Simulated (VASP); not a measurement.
# TmSb: structure and properties in VASP

Aim: relax TmSb, then compute properties on the relaxed cell. The steps: magnetic order: ferromagnetic, magnetic order: antiferromagnetic, q = (0, 0, 1/2), magnetic order: antiferromagnetic, q = (1/2, 1/2, 0), the orders side by side, full relaxation (r2SCAN + U), second relaxation, single point with fields (r2SCAN + U), bands along the symmetry lines (r2SCAN + U), total and projected DOS (r2SCAN + U), bands along the symmetry lines (r2SCAN + U + SOC), field gradients at the nuclei (r2SCAN + U) and independent-particle dielectric function (r2SCAN + U). Left out of this account: 1 further run (relaxation: a spoilt try). The start is a cell from a database of measured crystal structures.

Program: VASP 6.6.1. Level of theory: r2SCAN, DFT+U (Tm f 5 eV), spin-polarised from a ferromagnetic start (one magnetic atom a cell); plane waves and PAW (Tm, Sb), in the first sound run; inputs show where later runs differ. Results are calculated unless marked as measured.

The database entry behind the starting cell differs from later determinations by our own check (an axis about 0.4 % long against later determinations), so it need not match the best structure at ambient conditions.

### 1. Starting point

Symmetry: Fm-3m, No. 225, cubic system. The conventional cell has a = 6.105 Å, b = 6.105 Å, c = 6.105 Å, α = 90.00°, β = 90.00°, γ = 90.00°. Tm has 6 Sb at 3.05 Å nearest. Nearest to Sb lie 6 Tm at 3.05 Å. Farther neighbours are not listed.

### 2. Magnetic order: ferromagnetic

The properties of a magnet depend on its order, so a few collinear patterns are compared first on the cell as listed, beginning with all moments parallel. r2SCAN adds the kinetic-energy density, costs more than a GGA and is run with LASPH. A Hubbard U penalises fractional filling of the localised shell, which semilocal functionals favour.

INCAR

```
SYSTEM = TmSb
PREC = Accurate
ENCUT = 450
EDIFF = 1E-06
NELM = 150
ISMEAR = 0
SIGMA = 0.05
LREAL = .FALSE.
ALGO = Normal
METAGGA = R2SCAN
LASPH = .TRUE.
NBANDS = 23
ISPIN = 2
MAGMOM = 2 0
LDAU = .TRUE.
LDAUTYPE = 2
LDAUL = 3 -1
LDAUU = 5 0
LDAUJ = 0 0
LDAUPRINT = 1
LMAXMIX = 6
AMIX = 0.2
BMIX = 1E-04
AMIX_MAG = 0.8
BMIX_MAG = 1E-04
LORBIT = 11
LWAVE = .FALSE.
LCHARG = .FALSE.
KPAR = 4
ISIF = 2
```

POSCAR

```
TmSb
1.0
    0.0000000000      3.0527000000      3.0527000000
    3.0527000000      0.0000000000      3.0527000000
    3.0527000000      3.0527000000      0.0000000000
Tm Sb
1 1
Direct
    0.5000000000      0.5000000000      0.5000000000
    0.0000000000      0.0000000000      0.0000000000
```

KPOINTS

```
Automatic mesh
0
Gamma
6 6 6
0 0 0
```

PAW data sets: Tm and Sb (PBE family, release 64).

Started as:

```console
mpirun -np 4 vasp_std
```

Output:

```text
[banner, memory and clock lines left out]
running    4 mpi-ranks, on    1 nodes
 distrk:  each k-point on    1 cores,    4 groups
 distr:  one band on    1 cores,    1 groups

 POSCAR found type information on POSCAR TmSb
 POSCAR found :  2 types and       2 ions
|                                                                             |
|               ----> ADVICE to this user running VASP <----                  |
|                                                                             |
|     You enforced a specific xc type in the INCAR file but a different       |
|     [... a line on the potential file left out ...]
|     I HOPE YOU KNOW WHAT YOU ARE DOING!                                     |
|                                                                             |

 LDA part: xc-table for (None), standard interpolation
 POSCAR, INCAR and KPOINTS ok, starting setup
 FFT: planning ... GRIDC
 FFT: planning ... GRID_SOFT
 FFT: planning ... GRID
 WAVECAR not read
 entering main loop
       N       E                     dE             d eps       ncg     rms          rms(c)
DAV:   1     0.114030281628E+03    0.11403E+03   -0.90128E+03  2147   0.638E+03
DAV:   2    -0.336782050188E+02   -0.14771E+03   -0.14081E+03  2111   0.768E+02
DAV:   3    -0.577426915056E+02   -0.24064E+02   -0.23559E+02  2026   0.129E+02
DAV:   4    -0.623024380517E+02   -0.45597E+01   -0.44817E+01  2671   0.471E+01
DAV:   5    -0.630478853455E+02   -0.74545E+00   -0.70400E+00  2474   0.174E+01    0.287E+01
DAV:   6    -0.595586868440E+02    0.34892E+01   -0.17758E+00  2265   0.276E+01    0.224E+01
DAV:   7    -0.596996913373E+02   -0.14100E+00   -0.63489E-01  2462   0.395E+01    0.173E+01
DAV:   8    -0.602321505311E+02   -0.53246E+00   -0.56281E+00  1913   0.548E+01    0.176E+01
DAV:   9    -0.612651730179E+02   -0.10330E+01   -0.19760E+00  2199   0.842E+01    0.119E+01
DAV:  10    -0.607220367120E+02    0.54314E+00   -0.15043E+00  2004   0.540E+01    0.739E+00
DAV:  11    -0.606661844229E+02    0.55852E-01   -0.24281E-01  2689   0.116E+01    0.761E+00
DAV:  12    -0.606473254204E+02    0.18859E-01   -0.46133E-02  2308   0.259E+00    0.106E+01
DAV:  13    -0.607279431213E+02   -0.80618E-01   -0.16720E-01  2364   0.833E+00    0.790E+00
DAV:  14    -0.607851520650E+02   -0.57209E-01   -0.82745E-02  2518   0.754E+00    0.268E+00
DAV:  15    -0.608128531489E+02   -0.27701E-01   -0.60594E-02  2201   0.961E+00    0.272E+00
DAV:  16    -0.608071226290E+02    0.57305E-02   -0.11778E-02  2207   0.424E+00    0.236E+00
DAV:  17    -0.608097044414E+02   -0.25818E-02   -0.21241E-03  2370   0.965E-01    0.129E+00
DAV:  18    -0.608148812988E+02   -0.51769E-02   -0.15586E-02  2637   0.141E+00    0.345E-01
DAV:  19    -0.608162680395E+02   -0.13867E-02   -0.19167E-03  2208   0.149E+00    0.331E-01
DAV:  20    -0.608161962301E+02    0.71809E-04   -0.67880E-04  2665   0.496E-01    0.366E-01
DAV:  21    -0.608163005692E+02   -0.10434E-03   -0.14772E-04  2437   0.278E-01    0.286E-01
DAV:  22    -0.608162051480E+02    0.95421E-04   -0.91526E-04  2421   0.446E-01    0.166E-01
DAV:  23    -0.608162907011E+02   -0.85553E-04   -0.45817E-05  2403   0.206E-01    0.113E-01
DAV:  24    -0.608162915611E+02   -0.85996E-06   -0.92989E-06  2346   0.310E-02
   1 F= -.60816292E+02 E0= -.60802804E+02  d E =-.269758E-01  mag=     1.7138
```

The job ended after 43 s (4 MPI ranks of Intel Xeon 6975P-C (Granite Rapids), shared host; peak memory 0.87 GiB).

Lines that name or quote the potential files are left out of all logs, and their timing lines are given in words.

Parts of OUTCAR (step 2):

```text
ion  position               nearest neighbor table
   1  0.500  0.500  0.500-   2 3.05   2 3.05   2 3.05   2 3.05   2 3.05   2 3.05
   2  0.000  0.000  0.000-   1 3.05   1 3.05   1 3.05   1 3.05   1 3.05   1 3.05

  LATTYP: Found a face centered cubic cell.
 ALAT       =     6.1054000000

 Subroutine GETGRP returns: Found 48 space group operations
 (whereof 48 operations were pure point group operations)

The static configuration has the point symmetry O_h .

 Found     16 irreducible k-points:

   k-points           NKPTS =     16   k-points in BZ     NKDIM =     16   number of bands    NBANDS=     23

   dimension x,y,z NGX =    30 NGY =   30 NGZ =   30
   dimension x,y,z NGXF=    60 NGYF=   60 NGZF=   60

   ENCUT  =  450.0 eV  33.07 Ry    5.75 a.u.   7.47  7.47  7.47*2*pi/ulx,y,z

   NELECT =      28.0000    total number of electrons

 k-points in reciprocal lattice and weights: Automatic mesh
   0.00000000  0.00000000  0.00000000       0.005
   0.16666667  0.00000000  0.00000000       0.037
   0.33333333  0.00000000  0.00000000       0.037
   0.50000000  0.00000000  0.00000000       0.019
   0.16666667  0.16666667  0.00000000       0.028
   0.33333333  0.16666667  0.00000000       0.111
   0.50000000  0.16666667  0.00000000       0.111
  -0.33333333  0.16666667  0.00000000       0.111
  -0.16666667  0.16666667  0.00000000       0.056
[...]
-0.33333333  0.33333333  0.16666667       0.111
  -0.33333333  0.50000000  0.16666667       0.056

atom =   1  type =  1  l = 3

 onsite density matrix

spin component  1

  0.9973  0.0000  0.0006 -0.0000 -0.0000 -0.0000  0.0000
  0.0000  0.9959 -0.0000  0.0000 -0.0000  0.0000 -0.0000
  0.0006 -0.0000  0.9970  0.0000  0.0000 -0.0000  0.0000
 -0.0000  0.0000  0.0000  0.9978 -0.0000 -0.0000  0.0000
 -0.0000 -0.0000  0.0000 -0.0000  0.9970  0.0000 -0.0006
 -0.0000  0.0000 -0.0000 -0.0000  0.0000  0.9965 -0.0000
  0.0000 -0.0000  0.0000  0.0000 -0.0006 -0.0000  0.9973

spin component  2

  0.6569 -0.0000 -0.2614  0.0000 -0.0000  0.0000  0.0000
 -0.0000  0.9934  0.0000 -0.0000  0.0000 -0.0000 -0.0000
 -0.2614  0.0000  0.7919  0.0000  0.0000  0.0000 -0.0000
  0.0000 -0.0000  0.0000  0.4545 -0.0000  0.0000  0.0000
 -0.0000  0.0000  0.0000 -0.0000  0.7919 -0.0000  0.2614
  0.0000 -0.0000  0.0000  0.0000 -0.0000  0.9944  0.0000
  0.0000 -0.0000 -0.0000  0.0000  0.2614  0.0000  0.6569

 occupancies and eigenvectors

  o =  0.4545  v =  0.0000  0.0000  0.0000  0.0000  0.0000  0.0000  0.0000  0.7906  0.0000  0.6124 -0.0006  0.0001 -0.0000 -0.0002      0.0000  0.0000  0.0000  0.0000  0.0000  0.0000  0.0000  0.0000  0.0000  0.0000  0.0000  0.0000  0.0000  0.0000
  o =  0.4545  v =  0.0000  0.0000  0.0000  0.0000  0.0000  0.0000  0.0000  0.0002 -0.0000  0.0002  0.0472 -0.6117  0.0000  0.7897      0.0000  0.0000  0.0000  0.0000  0.0000  0.0000  0.0000  0.0000  0.0000  0.0000  0.0000  0.0000  0.0000  0.0000
  o =  0.4545  v =  0.0000  0.0000  0.0000  0.0000  0.0000  0.0000  0.0000  0.0005 -0.0000  0.0003  0.9989  0.0289 -0.0000 -0.0373      0.0000  0.0000  0.0000  0.0000  0.0000  0.0000  0.0000  0.0000  0.0000  0.0000  0.0000  0.0000  0.0000  0.0000
  o =  0.9934  v =  0.0000  0.0000  0.0000  0.0000  0.0000  0.0000  0.0000  0.0000 -1.0000 -0.0000 -0.0000  0.0000 -0.0000  0.0000      0.0000  0.0000  0.0000  0.0000  0.0000  0.0000  0.0000  0.0000  0.0000  0.0000  0.0000  0.0000  0.0000  0.0000
  o =  0.9944  v =  0.0000  0.0000  0.0000  0.0000  0.0000  0.0000  0.0000 -0.0000 -0.0000  0.0000  0.0000  0.0136  0.9999  0.0105      0.0000  0.0000  0.0000  0.0000  0.0000  0.0000  0.0000  0.0000  0.0000  0.0000  0.0000  0.0000  0.0000  0.0000
  o =  0.9944  v =  0.0000  0.0000  0.0000  0.0000  0.0000  0.0000  0.0000  0.0004  0.0000 -0.0005 -0.0000  0.7905 -0.0172  0.6123      0.0000  0.0000  0.0000  0.0000  0.0000  0.0000  0.0000  0.0000  0.0000  0.0000  0.0000  0.0000  0.0000  0.0000
  o =  0.9944  v =  0.0000  0.0000  0.0000  0.0000  0.0000  0.0000  0.0000  0.6124  0.0000 -0.7906 -0.0000 -0.0005  0.0001 -0.0004      0.0000  0.0000  0.0000  0.0000  0.0000  0.0000  0.0000  0.0000  0.0000  0.0000  0.0000  0.0000  0.0000  0.0000
  o =  0.9959  v =  0.0000  1.0000 -0.0000  0.0000  0.0000 -0.0000  0.0000  0.0000  0.0000  0.0000  0.0000  0.0000  0.0000  0.0000      0.0000  0.0000  0.0000  0.0000  0.0000  0.0000  0.0000  0.0000  0.0000  0.0000  0.0000  0.0000  0.0000  0.0000
  o =  0.9965  v =  0.0000 -0.0000 -0.0000  0.0000  0.2881 -0.9313  0.2231  0.0000  0.0000  0.0000  0.0000  0.0000  0.0000  0.0000      0.0000  0.0000  0.0000  0.0000  0.0000  0.0000  0.0000  0.0000  0.0000  0.0000  0.0000  0.0000  0.0000  0.0000
  o =  0.9965  v =  0.0000  0.0000  0.0000  0.0000 -0.7362 -0.3644 -0.5703  0.0000  0.0000  0.0000  0.0000  0.0000  0.0000  0.0000      0.0000  0.0000  0.0000  0.0000  0.0000  0.0000  0.0000  0.0000  0.0000  0.0000  0.0000  0.0000  0.0000  0.0000
  o =  0.9965  v = -0.6124  0.0000  0.7906 -0.0000 -0.0000 -0.0000  0.0000  0.0000  0.0000  0.0000  0.0000  0.0000  0.0000  0.0000      0.0000  0.0000  0.0000  0.0000  0.0000  0.0000  0.0000  0.0000  0.0000  0.0000  0.0000  0.0000  0.0000  0.0000
  o =  0.9978  v =  0.0000 -0.0000  0.0000  0.9836 -0.1105  0.0000  0.1427  0.0000  0.0000  0.0000  0.0000  0.0000  0.0000  0.0000      0.0000  0.0000  0.0000  0.0000  0.0000  0.0000  0.0000  0.0000  0.0000  0.0000  0.0000  0.0000  0.0000  0.0000
  o =  0.9978  v =  0.0000 -0.0000  0.0000  0.1805  0.6023  0.0000 -0.7776  0.0000  0.0000  0.0000  0.0000  0.0000  0.0000  0.0000      0.0000  0.0000  0.0000  0.0000  0.0000  0.0000  0.0000  0.0000  0.0000  0.0000  0.0000  0.0000  0.0000  0.0000
  o =  0.9978  v = -0.7906  0.0000 -0.6124  0.0000  0.0000  0.0000 -0.0000  0.0000  0.0000  0.0000  0.0000  0.0000  0.0000  0.0000      0.0000  0.0000  0.0000  0.0000  0.0000  0.0000  0.0000  0.0000  0.0000  0.0000  0.0000  0.0000  0.0000  0.0000

 average (electrostatic) potential at core
       1 -40.8199       2 -91.8650

 E-fermi :   4.3167

 spin component 1
 k-point     1 :       0.0000    0.0000    0.0000
  band No.  band energies     occupation
    ...
      8      -1.1379      1.00000
      9      -0.3094      1.00000
     10      -0.3093      1.00000
     11      -0.3093      1.00000
     12      -0.2732      1.00000
     13       5.5382      0.00000
     14       5.5382      0.00000
     15       5.5382      0.00000
     16       6.6486      0.00000
     17       6.6486      0.00000
    ...

 k-point     2 :       0.1667    0.0000    0.0000
  band No.  band energies     occupation
    ...
      9      -0.3154      1.00000
     10      -0.3154      1.00000
     11      -0.3090      1.00000
     12      -0.2692      1.00000
     13       3.5315      1.00000
     14       4.4095      0.00437
     15       4.4095      0.00437
     16       7.1045      0.00000
     17       7.1046      0.00000
     18       7.1512      0.00000
    ...

 k-point     3 :       0.3333    0.0000    0.0000
  band No.  band energies     occupation
    ...
     11      -0.3083      1.00000
     12      -0.2609      1.00000
     13       1.2138      1.00000
     14       3.3489      1.00000
     15       3.3489      1.00000
     16       7.6301      0.00000
     17       8.1102      0.00000
     18       8.1103      0.00000
     19      10.8589      0.00000
     20      11.1268      0.00000
    ...

 k-point     4 :       0.5000    0.0000    0.0000
  band No.  band energies     occupation
    ...
     11      -0.3079      1.00000
     12      -0.2555      1.00000
     13       0.0866      1.00000
     14       2.9739      1.00000
     15       2.9739      1.00000
     16       8.6763      0.00000
     17       9.0057      0.00000
     18       9.0058      0.00000
     19       9.0098      0.00000
     20      11.3558      0.00000
    ...

 k-point     5 :       0.1667    0.1667    0.0000
  band No.  band energies     occupation
    ...
      9      -0.3155      1.00000
     10      -0.3150      1.00000
     11      -0.3150      1.00000
     12      -0.2678      1.00000
     13       3.0637      1.00000
     14       4.5969      0.00000
     15       4.5970      0.00000
     16       6.0221      0.00000
     17       7.5352      0.00000
     18       8.2575      0.00000
    ...

 k-point     6 :       0.3333    0.1667    0.0000
  band No.  band energies     occupation
    ...
     11      -0.3157      1.00000
     12      -0.2607      1.00000
     13       1.7263      1.00000
     14       3.3942      1.00000
     15       3.8179      1.00000
     16       6.4132      0.00000
     17       8.2210      0.00000
     18       8.6525      0.00000
     19       9.6704      0.00000
     20      10.3795      0.00000
    ...

  Total        0.9778042      0.9778042      0.9778042     -0.0000000      0.0000000      0.0000000
  in kB       27.5346838     27.5346838     27.5346838     -0.0000000      0.0000000      0.0000000
  external PRESSURE =      27.5346838 kB  Pullay stress =       0.0000000 kB

  energy-cutoff  :      450.00
  volume of cell :       56.90
      direct lattice vectors                 reciprocal lattice vectors
     0.000000000  3.052700000  3.052700000    -0.163789432  0.163789432  0.163789432
     3.052700000  0.000000000  3.052700000     0.163789432 -0.163789432  0.163789432
     3.052700000  3.052700000  0.000000000     0.163789432  0.163789432 -0.163789432

 POSITION                                       TOTAL-FORCE (eV/Angst)
 -----------------------------------------------------------------------------------
      3.05270      3.05270      3.05270        -0.000000     -0.000000      0.000000
      0.00000      0.00000      0.00000         0.000000      0.000000     -0.000000
 -----------------------------------------------------------------------------------
    total drift:                                0.000000     -0.000000      0.000000

  FREE ENERGIE OF THE ION-ELECTRON SYSTEM (eV)
  ---------------------------------------------------
  free  energy   TOTEN  =       -60.8162915611 eV

  energy  without entropy=      -60.7893157261  energy(sigma->0) =      -60.80280364

 total charge
# of ion       s       p       d       f       tot
--------------------------------------------------
    1        2.118   5.946   0.432  12.311  20.807
    2        1.104   1.495   0.011   0.000   2.609
--------------------------------------------------
tot          3.222   7.441   0.443  12.311  23.416

 magnetization (x)
# of ion       s       p       d       f       tot
--------------------------------------------------
    1        0.002  -0.029   0.005   1.638   1.616
    2       -0.000   0.009   0.000   0.000   0.009
--------------------------------------------------
tot          0.002  -0.020   0.005   1.638   1.625

[... 6 further parts left out ...]
```

The k-mesh is coarse for a metal. DFT+U on an f shell has many metastable occupations, and no search among them was made. The PAW data sets were made with PBE, which is usual practice but a small mismatch for other functionals. At this level the cell is under a pressure of 2.8 GPa, so at these settings it is away from equilibrium.

This step gave:

```
SCF cycles                                        : 24
electrons                                         : 28
bands                                             : 23
irreducible k-points                              : 16
symmetry operations                               : 48
free energy (TOTEN)                               : -60.8163 eV
energy at zero smearing                           : -60.8028 eV
Fermi energy                                      : 4.317 eV
pressure                                          : 2.753 GPa
moment of the cell, from the last line of the log : 1.714 μB
metallic                                          : yes
```

Spin moment in the PAW sphere by atom:

```
atom  spin moment in the PAW sphere (μB)
 Tm1                                1.62
 Sb2                                0.01
```

The run ends ferromagnetic with a largest moment of 1.62 μB, and the mesh shows no gap.

[end of part 1 of 10]

[Lines on the potential files, build, host, timing and source positions are cut from VASP's logs without a mark.]

[Logs are printed without paths, hosts, clocks, repeated set-up lines and the standing remarks that a program may print on its own settings, such as how far it seeks lower states.]

[Hosts, paths, dates, database ids (printed as entryN), source tags and the programs' standing remarks are cut or masked in the printed files.]

[A measured line is paired with the nearest computed mode of its activity, which favours agreement.]

[In band tables of VASP the shares of atoms and orbitals are scaled to a sum of 1 inside the atoms' spheres.]
